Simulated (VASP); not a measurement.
# GaTc in VASP: notebook, part 2 of 2

VASP 6.6.1. Earlier steps stand in the parts before.

### 4 Relaxation of shape and atoms at fixed volume, r2SCAN+D3(BJ)

POSCAR

```
GaTc
1.0
    2.8588700000      0.0000000000      0.0000000000
   -1.4294400000      2.4758500000      0.0000000000
    0.0000000000      0.0000000000      4.0762900000
Ga Tc
1 1
Direct
    0.6666666667      0.3333333333      0.5000000000
    0.3333333333      0.6666666667      0.0000000000
```

INCAR.step1

```
ALGO = Normal
EDIFF = 1E-5
EDIFFG = -0.005
ENCUT = 550
GGA = PE
GGA_COMPAT = F
IBRION = 2
ISIF = 3
ISMEAR = -1
ISYM = 0
LASPH = T
LCHARG = F
LREAL = F
LWAVE = T
NELM = 120
NELMIN = 4
NSW = 100
PREC = Accurate
SIGMA = 0.05
```

INCAR.step2

```
ALGO = Normal
EDIFF = 1E-7
EDIFFG = -0.01
ENCUT = 550
GGA_COMPAT = F
IBRION = 2
ISIF = 4
ISMEAR = -1
ISTART = 1
ISYM = 0
IVDW = 12
LASPH = T
LCHARG = F
LMIXTAU = T
LREAL = F
LWAVE = F
METAGGA = R2SCAN
NELM = 120
NELMIN = 4
NSW = 80
PREC = Accurate
SIGMA = 0.05
VDW_A1 = 0.49484001
VDW_A2 = 5.73083694
VDW_S6 = 1.0
VDW_S8 = 0.78981345
```

KPOINTS

```
Automatic mesh
0
Gamma
  5 5 3
  0.5 0.5 0.5
```

Potentials or basis: VASP PAW PBE potentials, release 64 (Ga_d, Tc_pv).

On the command line:

```
$ cat potpaw_PBE.64/Ga_d/POTCAR potpaw_PBE.64/Tc_pv/POTCAR > POTCAR
$ cp INCAR.step1 INCAR
$ mpirun -np 1 vasp_std > vasp.out
$ cp INCAR.step2 INCAR
$ mpirun -np 1 vasp_std > vasp.out
```

OUTCAR:

```text
EDIFF = 1E-7
   EDIFFG = -0.01
   ENCUT = 550
   IBRION = 2
   ISIF = 4
   ISMEAR = -1
   ISTART = 1
   ISYM = 0
   IVDW = 12
   LASPH = T
   LREAL = F
   METAGGA = R2SCAN
   NELM = 120
   NELMIN = 4
   NSW = 80
   PREC = Accurate
 IVDW          = 12

 ion  position               nearest neighbor table
   1  0.667  0.333  0.500-   2 2.62   2 2.62   2 2.62   2 2.62   2 2.62   2 2.62
   2  0.333  0.667  0.000-   1 2.62   1 2.62   1 2.62   1 2.62   1 2.62   1 2.62

IMPORTANT INFORMATION: All symmetrisations will be switched off!
NOSYMM: (Re-)initialisation of all symmetry stuff for point group C_1.

----------------------------------------------------------------------------------------

                                     Primitive cell

  volume of cell :      28.8525

  direct lattice vectors                    reciprocal lattice vectors
     2.858870000  0.000000000  0.000000000     0.349788553  0.201951552  0.000000000
    -1.429440000  2.475850000  0.000000000     0.000000000  0.403901690  0.000000000
     0.000000000  0.000000000  4.076290000     0.000000000  0.000000000  0.245321113

  length of vectors
     2.858870000  2.858868996  4.076290000     0.403901548  0.403901690  0.245321113

  position of ions in fractional coordinates (direct lattice)
     0.666666667  0.333333333  0.500000000
     0.333333333  0.666666667  0.000000000

  ion indices of the primitive-cell ions
   primitive index   ion index
[... 109 lines left out ...]
 maximum number of plane-waves:       864
 NGX is ok and might be reduce to    24
   NGX = 11   NGY = 11   NGZ = 15

--------------------------------------- Ionic step        1  -------------------------------------------

 number of electron      26.0000008 magnetization

 Free energy of the ion-electron system (eV)
  ---------------------------------------------------
  ext. energy  EPLUGINS =         0.00000000
  ---------------------------------------------------
  free energy    TOTEN  =       -37.60643893 eV

  energy without entropy =      -37.59580274  energy(sigma->0) =      -37.60112083

------------------------ aborting loop because EDIFF is reached ----------------------------------------

 Edisp (eV)   -0.47846

 E8    (eV) :    -0.1778
[... 71 lines left out ...]
--------------------------------------- Ionic step        3  -------------------------------------------

 number of electron      25.9999997 magnetization

 Free energy of the ion-electron system (eV)
  ---------------------------------------------------
  ext. energy  EPLUGINS =         0.00000000
  ---------------------------------------------------
  free energy    TOTEN  =       -37.64915710 eV

  energy without entropy =      -37.63599211  energy(sigma->0) =      -37.64257461

 E-fermi :   9.9879     XC(G=0): -14.4475

 val. band max:        9.9470929748   @ k =   0.2000  -0.3000   0.5000
 cond. band min:      10.0190581133   @ k =   0.4000   0.5000   0.5000
 fundamental gap:      0.0719651386
 Fermi energy:         9.9879044011

 k-point     1 :       0.1000    0.1000    0.1667
  band No.  band energies     occupation
      1     -29.9569      2.00000
      2     -29.7946      2.00000
      3     -29.6351      2.00000
      4      -5.1432      2.00000
      5      -5.1054      2.00000
      6      -5.0077      2.00000
[... 457 lines left out ...]
      4      -5.2752      2.00000
      5      -5.1055      2.00000
      6      -4.9427      2.00000
[... 9 lines left out ...]
     16      15.8781      0.00000
     17      16.7831      0.00000

 [... further k-points ...]

------------------------ aborting loop because EDIFF is reached ----------------------------------------

 Edisp (eV)   -0.47850

 E8    (eV) :    -0.1779
[... 25 lines left out ...]
  FREE ENERGIE OF THE ION-ELECTRON SYSTEM (eV)
  ---------------------------------------------------
  free  energy   TOTEN  =       -38.1276614878 eV

  energy  without entropy=      -38.1144965002  energy(sigma->0) =      -38.12107899

 reached required accuracy - stopping structural energy minimisation
```

It took 8.2 min on 1 thread of Intel Xeon Platinum 8259CL at 2.50GHz (Skylake/Cascade Lake), shared host; peak memory 0.22 GiB.

Results:

- Free energy: -38.1277 eV
- Energy gained by relaxing: 21.4 meV/atom
- Ionic steps: 3
- Pressure after relaxing: -3.8 GPa
- Band gap on the k mesh: zero (bands 13 and 14 overlap by 0.89 eV)
- Dispersion energy per atom: -0.239 eV

Step by step:
```tsv
step	energy change (eV)	largest force (eV/Å)	pressure (GPa)	volume (Å³)
1	0.0000	0.0000	-2.62	28.85
2	-0.0428	0.0000	-3.76	28.85
3	-0.0428	0.0000	-3.75	28.85
```

Final structure:
```xyz
2
Lattice="2.8083 0.0000 0.0000 -1.4042 2.4321 0.0000 0.0000 0.0000 4.2243" Properties=species:S:1:pos:R:3 pbc="T T T"
Ga    1.4042    0.8107    2.1122
Tc    0.0000    1.6214    0.0000
```

Levels at points of the mesh, in eV from the Fermi level:
```csv
k point,band 9,band 10,band 11,band 12,band 13,band 14,band 15,band 16,band 17
"(0.50, 0.50, 0.50)",-6.28,-4.62,-3.24,-0.58,-0.33,0.72,2.90,3.17,8.17
"(0.50, 0.00, 0.50)",-6.28,-4.62,-3.24,-0.58,-0.33,0.72,2.90,3.17,8.17
"(0.00, 0.50, 0.50)",-6.28,-4.62,-3.24,-0.58,-0.33,0.72,2.90,3.17,8.17
```

Caveat: the k points lie up to 0.52 Å⁻¹ apart in the final cell, too coarse for converged energies and pressures of a metal; the PAW data sets were made with another functional, which shifts forces and pressure a little.

The gap in the log of VASP goes by the Fermi energy; the results here count the filled bands.